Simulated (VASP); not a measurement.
# LiLaO3 (Pm-3m) in VASP: further runs, part 2 of 2

VASP 6.6.1. Earlier steps stand in the parts before.

### Step 3. Single point, PBEsol

This run uses another cell than the first one, of 11.40 Å³/atom, 1.063 times its volume.

File INCAR:

```
SYSTEM = LiLaO3
PREC = Accurate
ENCUT = 520
EDIFF = 1E-6
ISMEAR = 1
SIGMA = 0.15
LREAL = .False.
LASPH = .True.
NELM = 80
ALGO = Normal
ISIF = 2
LWAVE = .False.
LCHARG = .False.
GGA = PS
NBANDS = 24
```

File KPOINTS:

```
Automatic mesh
0
Gamma
  6 6 6
  0 0 0
```

File POSCAR:

```
LiLaO3
1.0
    3.8479481815      0.0000000000      0.0000000000
    0.0000000000      3.8479481815      0.0000000000
    0.0000000000      0.0000000000      3.8479481815
Li La O
1 1 3
Direct
    0.5000000000      0.5000000000      0.5000000000
    0.0000000000      0.0000000000      0.0000000000
    0.5000000000      0.5000000000      0.0000000000
    0.5000000000      0.0000000000      0.5000000000
    0.0000000000      0.5000000000      0.5000000000
```

Potentials or basis: VASP PAW PBE potentials, release 64 (Li_sv, La, O).

Launch:

```console
cat potpaw_PBE.64/Li_sv/POTCAR potpaw_PBE.64/La/POTCAR potpaw_PBE.64/O/POTCAR > POTCAR
mpirun -np 1 vasp_std > vasp.out
```

OUTCAR:

```text
SYSTEM = LiLaO3
   PREC = Accurate
   ENCUT = 520
   EDIFF = 1E-6
   ISMEAR = 1
   LREAL = .False.
   LASPH = .True.
   NELM = 80
   ISIF = 2
   GGA = PS

 ion  position               nearest neighbor table
   1  0.500  0.500  0.500-   3 1.92   4 1.92   5 1.92   3 1.92   4 1.92   5 1.92
   2  0.000  0.000  0.000-   3 2.72   4 2.72   5 2.72   4 2.72   5 2.72   3 2.72   5 2.72   5 2.72
                             3 2.72   4 2.72   4 2.72   3 2.72
   3  0.500  0.500  0.000-   1 1.92   1 1.92   2 2.72   2 2.72   2 2.72   2 2.72
   4  0.500  0.000  0.500-   1 1.92   1 1.92   2 2.72   2 2.72   2 2.72   2 2.72
   5  0.000  0.500  0.500-   1 1.92   1 1.92   2 2.72   2 2.72   2 2.72   2 2.72

  LATTYP: Found a simple cubic cell.
 ALAT       =     3.8479481815

  Lattice vectors:

 A1 = (   3.8479481815,   0.0000000000,   0.0000000000)
 A2 = (   0.0000000000,   3.8479481815,   0.0000000000)
 A3 = (   0.0000000000,   0.0000000000,   3.8479481815)

Analysis of symmetry for initial positions (statically):
=====================================================================
 Subroutine PRICEL returns:
 Original cell was already a primitive cell.

 Routine SETGRP: Setting up the symmetry group for a
 simple cubic supercell.

 Subroutine GETGRP returns: Found 48 space group operations
 (whereof 48 operations were pure point group operations)
 out of a pool of 48 trial point group operations.

The static configuration has the point symmetry O_h .

Analysis of symmetry for dynamics (positions and initial velocities):
=====================================================================
 Subroutine PRICEL returns:
 Original cell was already a primitive cell.

 Routine SETGRP: Setting up the symmetry group for a
 simple cubic supercell.

 Subroutine GETGRP returns: Found 48 space group operations
 (whereof 48 operations were pure point group operations)
 out of a pool of 48 trial point group operations.

The dynamic configuration has the point symmetry O_h .

 Subroutine INISYM returns: Found 48 space group operations
 (whereof 48 operations are pure point group operations),
 and found     1 'primitive' translations

----------------------------------------------------------------------------------------

                                     Primitive cell

  volume of cell :      56.9754

  direct lattice vectors                    reciprocal lattice vectors
     3.847948182  0.000000000  0.000000000     0.259878759  0.000000000  0.000000000
     0.000000000  3.847948182  0.000000000     0.000000000  0.259878759  0.000000000
     0.000000000  0.000000000  3.847948182     0.000000000  0.000000000  0.259878759

  length of vectors
     3.847948182  3.847948182  3.847948182     0.259878759  0.259878759  0.259878759

  position of ions in fractional coordinates (direct lattice)
     0.500000000  0.500000000  0.500000000
     0.000000000  0.000000000  0.000000000
     0.500000000  0.500000000  0.000000000
     0.500000000  0.000000000  0.500000000
     0.000000000  0.500000000  0.500000000

  ion indices of the primitive-cell ions
[... 29 lines left out ...]
 ===========================================

 Found     20 irreducible k-points:

 Following reciprocal coordinates:
            Coordinates               Weight
  0.000000  0.000000  0.000000      1.000000
  0.166667  0.000000  0.000000      6.000000
  0.333333  0.000000  0.000000      6.000000
  0.500000  0.000000  0.000000      3.000000
  0.166667  0.166667  0.000000     12.000000
  0.333333  0.166667  0.000000     24.000000
[... 12 lines left out ...]
  0.500000  0.500000  0.333333      6.000000
  0.500000  0.500000  0.500000      1.000000
   k-points           NKPTS =     20   k-points in BZ     NKDIM =     20   number of bands    NBANDS=     24
   number of dos      NEDOS =    301   number of ions     NIONS =      5
   total plane-waves  NPLWV =  27000
   dimension x,y,z NGX =    30 NGY =   30 NGZ =   30
   dimension x,y,z NGXF=    60 NGYF=   60 NGZF=   60
   ions per type =               1   1   3
   NGX,Y,Z   is equivalent  to a cutoff of  12.96, 12.96, 12.96 a.u.
   NGXF,Y,Z  is equivalent  to a cutoff of  25.92, 25.92, 25.92 a.u.
 SYSTEM =  LiLaO3
   PREC   = accura    normal or accurate (medium, high low for compatibility)
   ISTART =      0    job   : 0-new  1-cont  2-samecut
   ICHARG =      2    charge: 1-file 2-atom 10-const
   ISPIN  =      1    spin polarized calculation?
   LNONCOLLINEAR =      F non collinear calculations
   LSORBIT =      F    spin-orbit coupling
   LASPH  =      T    aspherical Exc in radial PAW
   ENCUT  =  520.0 eV  38.22 Ry    6.18 a.u.   7.15  7.15  7.15*2*pi/ulx,y,z
   NELM   =     80;   NELMIN=  2; NELMDL= -5     # of ELM steps
   EDIFF  = 0.1E-05   stopping-criterion for ELM
   LREAL  =      F    real-space projection
   EDIFFG = 0.1E-04   stopping-criterion for IOM
   NSW    =      0    number of steps for IOM
   IBRION =     -1    ionic relax: 0-MD 1-quasi-New 2-CG
   NFREE  =      0    steps in history (QN), initial steepest desc. (CG)
   ISIF   =      2    stress and relaxation
   ISYM   =      2    0-nonsym 1-usesym 2-fastsym
   POTIM  = 0.5000    time-step for ionic-motion
   TEBEG  =    0.0;   TEEND  =   0.0 temperature during run
   PSTRESS=    0.0 pullay stress
   NELECT =      32.0000    total number of electrons
   NUPDOWN=      -1.0000    fix difference up-down
   EMIN   =  10.00;   EMAX   =-10.00  energy-range for DOS
   EFERMI =   0.00;   METHOD = LEGACY
   ISMEAR =     1;   SIGMA  =   0.15  broadening in eV -4-tet -1-fermi 0-gaus
   EFERMI_NEDOS =   21; number of points for ismear=-14 and -15
   IALGO  =     38    algorithm
   IMIX   =      4    mixing-type and parameters
     AMIX     =   0.40;   BMIX     =  1.00
     AMIX_MAG =   1.60;   BMIX_MAG =  1.00
  volume/ion in A,a.u.               =      11.40        76.90
  Fermi-wavevector in a.u.,A,eV,Ry     =   1.350710  2.552473 24.822725  1.824419
  Thomas-Fermi vector in A             =   2.478192
   LORBIT       =      0    0 simple, 1 ext, 2 COOP (PROOUT), +10 PAW based schemes
   GGA     = PS    functional components
   LHFCALC =     F    Hartree Fock is set to
   AEXX    =    0.0000 exact exchange contribution
   IVDW    =     0    specifies the selected vdW correction
   LEPSILON=     F    determine dielectric tensor
   LRPA    =     F    only Hartree local field effects (RPA)
 non-spin polarized calculation
 Methfessel and Paxton  Order N= 1 SIGMA  =   0.15
  energy-cutoff  :      520.00
  volume of cell :       56.98
 maximum number of plane-waves:      1568
 NGX is ok and might be reduce to    30
   NGX = 15   NGY = 15   NGZ = 15

 number of electron      32.0000022 magnetization

 Free energy of the ion-electron system (eV)
  ---------------------------------------------------
  ext. energy  EPLUGINS =         0.00000000
  ---------------------------------------------------
  free energy    TOTEN  =       -32.67701891 eV

  energy without entropy =      -32.66854994  energy(sigma->0) =      -32.67419592

 E-fermi :   5.0567     XC(G=0): -11.3167

 val. band max:        5.0456017362   @ k =   0.1667   0.0000   0.0000
 cond. band min:       5.0654904142   @ k =   0.5000   0.3333   0.3333
 fundamental gap:      0.0198886780
 Fermi energy:         5.0566700287

 k-point     1 :       0.0000    0.0000    0.0000
  band No.  band energies     occupation
      1     -35.9233      2.00000
      2     -25.2496      2.00000
      3     -11.6787      2.00000
      4     -10.2983      2.00000
      5     -10.2983      2.00000
      6      -8.7437      2.00000
[... 529 lines left out ...]
     23      10.0678      0.00000
     24      10.0678      0.00000

------------------------ aborting loop because EDIFF is reached ----------------------------------------

  FORCE on cell =-STRESS in cart. coord.  units (eV):
  Direction    XX          YY          ZZ          XY          YZ          ZX
  --------------------------------------------------------------------------------------
  -------------------------------------------------------------------------------------
  Total       -3.6059926     -3.6059926     -3.6059926     -0.0000000     -0.0000000     -0.0000000
  in kB     -101.4022908   -101.4022908   -101.4022908     -0.0000000     -0.0000000     -0.0000000
  external PRESSURE =    -101.4022908 kB  Pullay stress =       0.0000000 kB

 VOLUME and BASIS-vectors are now :
 -----------------------------------------------------------------------------
  energy-cutoff  :      520.00
  volume of cell :       56.98
      direct lattice vectors                 reciprocal lattice vectors
     3.847948182  0.000000000  0.000000000     0.259878759  0.000000000  0.000000000
     0.000000000  3.847948182  0.000000000     0.000000000  0.259878759  0.000000000
     0.000000000  0.000000000  3.847948182     0.000000000  0.000000000  0.259878759

 POSITION                                       TOTAL-FORCE (eV/Angst)
 -----------------------------------------------------------------------------------
      1.92397      1.92397      1.92397         0.000000      0.000000      0.000000
      0.00000      0.00000      0.00000         0.000000      0.000000      0.000000
      1.92397      1.92397      0.00000         0.000000      0.000000      0.000000
      1.92397      0.00000      1.92397         0.000000      0.000000      0.000000
      0.00000      1.92397      1.92397         0.000000      0.000000      0.000000
 -----------------------------------------------------------------------------------
    total drift:                                0.000000      0.000000     -0.000000

  FREE ENERGIE OF THE ION-ELECTRON SYSTEM (eV)
  ---------------------------------------------------
  free  energy   TOTEN  =       -32.6770189137 eV

  energy  without entropy=      -32.6685499385  energy(sigma->0) =      -32.67419592
```

OSZICAR:

```text
N       E                     dE             d eps       ncg     rms          rms(c)
DAV:   1     0.287915394415E+03    0.28792E+03   -0.13884E+04  1072   0.201E+03
DAV:   2     0.144736882220E+02   -0.27344E+03   -0.21944E+03  1080   0.343E+02
DAV:   3    -0.305960014957E+02   -0.45070E+02   -0.43394E+02  1464   0.145E+02
DAV:   4    -0.343785126290E+02   -0.37825E+01   -0.36318E+01  1560   0.364E+01
DAV:   5    -0.345772407299E+02   -0.19873E+00   -0.19822E+00  1408   0.738E+00    0.732E+00
DAV:   6    -0.327098000338E+02    0.18674E+01   -0.10077E+01  1448   0.178E+01    0.329E+00
DAV:   7    -0.326967333080E+02    0.13067E-01   -0.70288E-01  1400   0.544E+00    0.174E+00
DAV:   8    -0.326758285159E+02    0.20905E-01   -0.70207E-02  1248   0.199E+00    0.368E-01
DAV:   9    -0.326764538981E+02   -0.62538E-03   -0.13812E-02  1696   0.741E-01    0.126E-01
DAV:  10    -0.326768251071E+02   -0.37121E-03   -0.10534E-03  1568   0.276E-01    0.614E-02
DAV:  11    -0.326769975345E+02   -0.17243E-03   -0.53016E-04  1600   0.125E-01    0.310E-02
DAV:  12    -0.326770167845E+02   -0.19250E-04   -0.15731E-04  1608   0.956E-02    0.882E-03
DAV:  13    -0.326770177666E+02   -0.98207E-06   -0.13466E-05  1592   0.269E-02    0.669E-03
DAV:  14    -0.326770188003E+02   -0.10337E-05   -0.93862E-06   952   0.162E-02    0.155E-03
DAV:  15    -0.326770189137E+02   -0.11333E-06   -0.59868E-07   688   0.692E-03
   1 F= -.32677019E+02 E0= -.32674196E+02  d E =-.846898E-02
```

Wall time 19 s (1 thread of Intel Xeon 6975P-C (Granite Rapids), shared host); peak memory 0.19 GiB.

What came out:

| Item | Value |
| --- | --- |
| Free energy | -32.6770 eV |
| Band gap on the k mesh | none (metal or under the smearing width) |

Caveat: the cutoff is under 1.25 times the usual one of these potentials, so pressure, stress and relaxed cells hold a basis-set (Pulay) error; the PAW data sets were made with another functional, which shifts forces and pressure a little.

### Step 4. Single point, PBEsol

This run uses another cell than the first one, of 11.84 Å³/atom, 1.104 times its volume.

File INCAR:

```
PREC = Accurate
ENCUT = 520
EDIFF = 1E-6
ISMEAR = 1
SIGMA = 0.15
LREAL = False
LASPH = True
NELM = 80
ALGO = Normal
ISIF = 2
LWAVE = False
LCHARG = False
GGA = PS
NBANDS = 24
```

File KPOINTS:

```
Automatic mesh
0
Gamma
  6 6 6
```

POSCAR, as its differences from that of step 3:

```diff
@@ -2,5 +2,5 @@
 1.0
-    3.8479481815      0.0000000000      0.0000000000
-    0.0000000000      3.8479481815      0.0000000000
-    0.0000000000      0.0000000000      3.8479481815
+    3.8976046026      0.0000000000      0.0000000000
+    0.0000000000      3.8976046026      0.0000000000
+    0.0000000000      0.0000000000      3.8976046026
 Li La O
```

Launch:

```console
cat potpaw_PBE.64/Li_sv/POTCAR potpaw_PBE.64/La/POTCAR potpaw_PBE.64/O/POTCAR > POTCAR
mpirun -np 1 vasp_std > vasp.out
```

Wall time 23 s (1 thread of Intel Xeon 6975P-C (Granite Rapids), shared host); peak memory 0.19 GiB.

It converged, with:

```
Free energy            : -32.5151 eV
Band gap on the k mesh : none (metal or under the smearing width)
```

Levels at points of the mesh, in eV from the Fermi level:
```tsv
k point	band 12	band 13	band 14	band 15	band 16	band 17	band 18	band 19	band 20	band 21
(0.00, 0.00, 0.00)	-1.04	-1.04	-1.04	0.30	0.30	0.30	3.64	3.64	4.48	4.64
(0.50, 0.00, 0.00)	-1.98	-1.17	-1.14	-1.14	-0.35	-0.35	4.21	4.40	4.45	4.54
(0.50, 0.50, 0.00)	-1.99	-1.80	-0.99	-0.99	0.10	0.14	4.24	4.24	4.50	4.50
(0.50, 0.50, 0.50)	-1.88	0.12	0.12	0.12	0.16	0.16	4.34	4.34	4.34	4.59
```

Caveat: the cutoff is under 1.25 times the usual one of these potentials, so pressure, stress and relaxed cells hold a basis-set (Pulay) error; the PAW data sets were made with another functional, which shifts forces and pressure a little. The run has no spin-orbit coupling, so splittings on La are missing.

### Step 5. The runs side by side

| cell | gap on the mesh (eV) |
| --- | --- |
| Pm-3m, 10.72 Å³/atom | none |
| Pm-3m, 11.4 Å³/atom | none |
| Pm-3m, 11.84 Å³/atom | none |

Alike in all rows: task single point; level PBEsol; potentials or basis VASP PAW PBE potentials, release 64 (Li_sv, La, O); no spin polarisation; k mesh 6 × 6 × 6; cutoff (eV) 520; smearing methfessel-paxton 0.15 eV.

Every run on the cell as given and a fine mesh finds a metal.

Caveats: the cutoff is under 1.25 times the usual one of these potentials, so pressure, stress and relaxed cells hold a basis-set (Pulay) error; the PAW data sets were made with another functional, which shifts forces and pressure a little.

Total energies depend on the potentials used, so only differences within one code and one set of settings carry meaning.
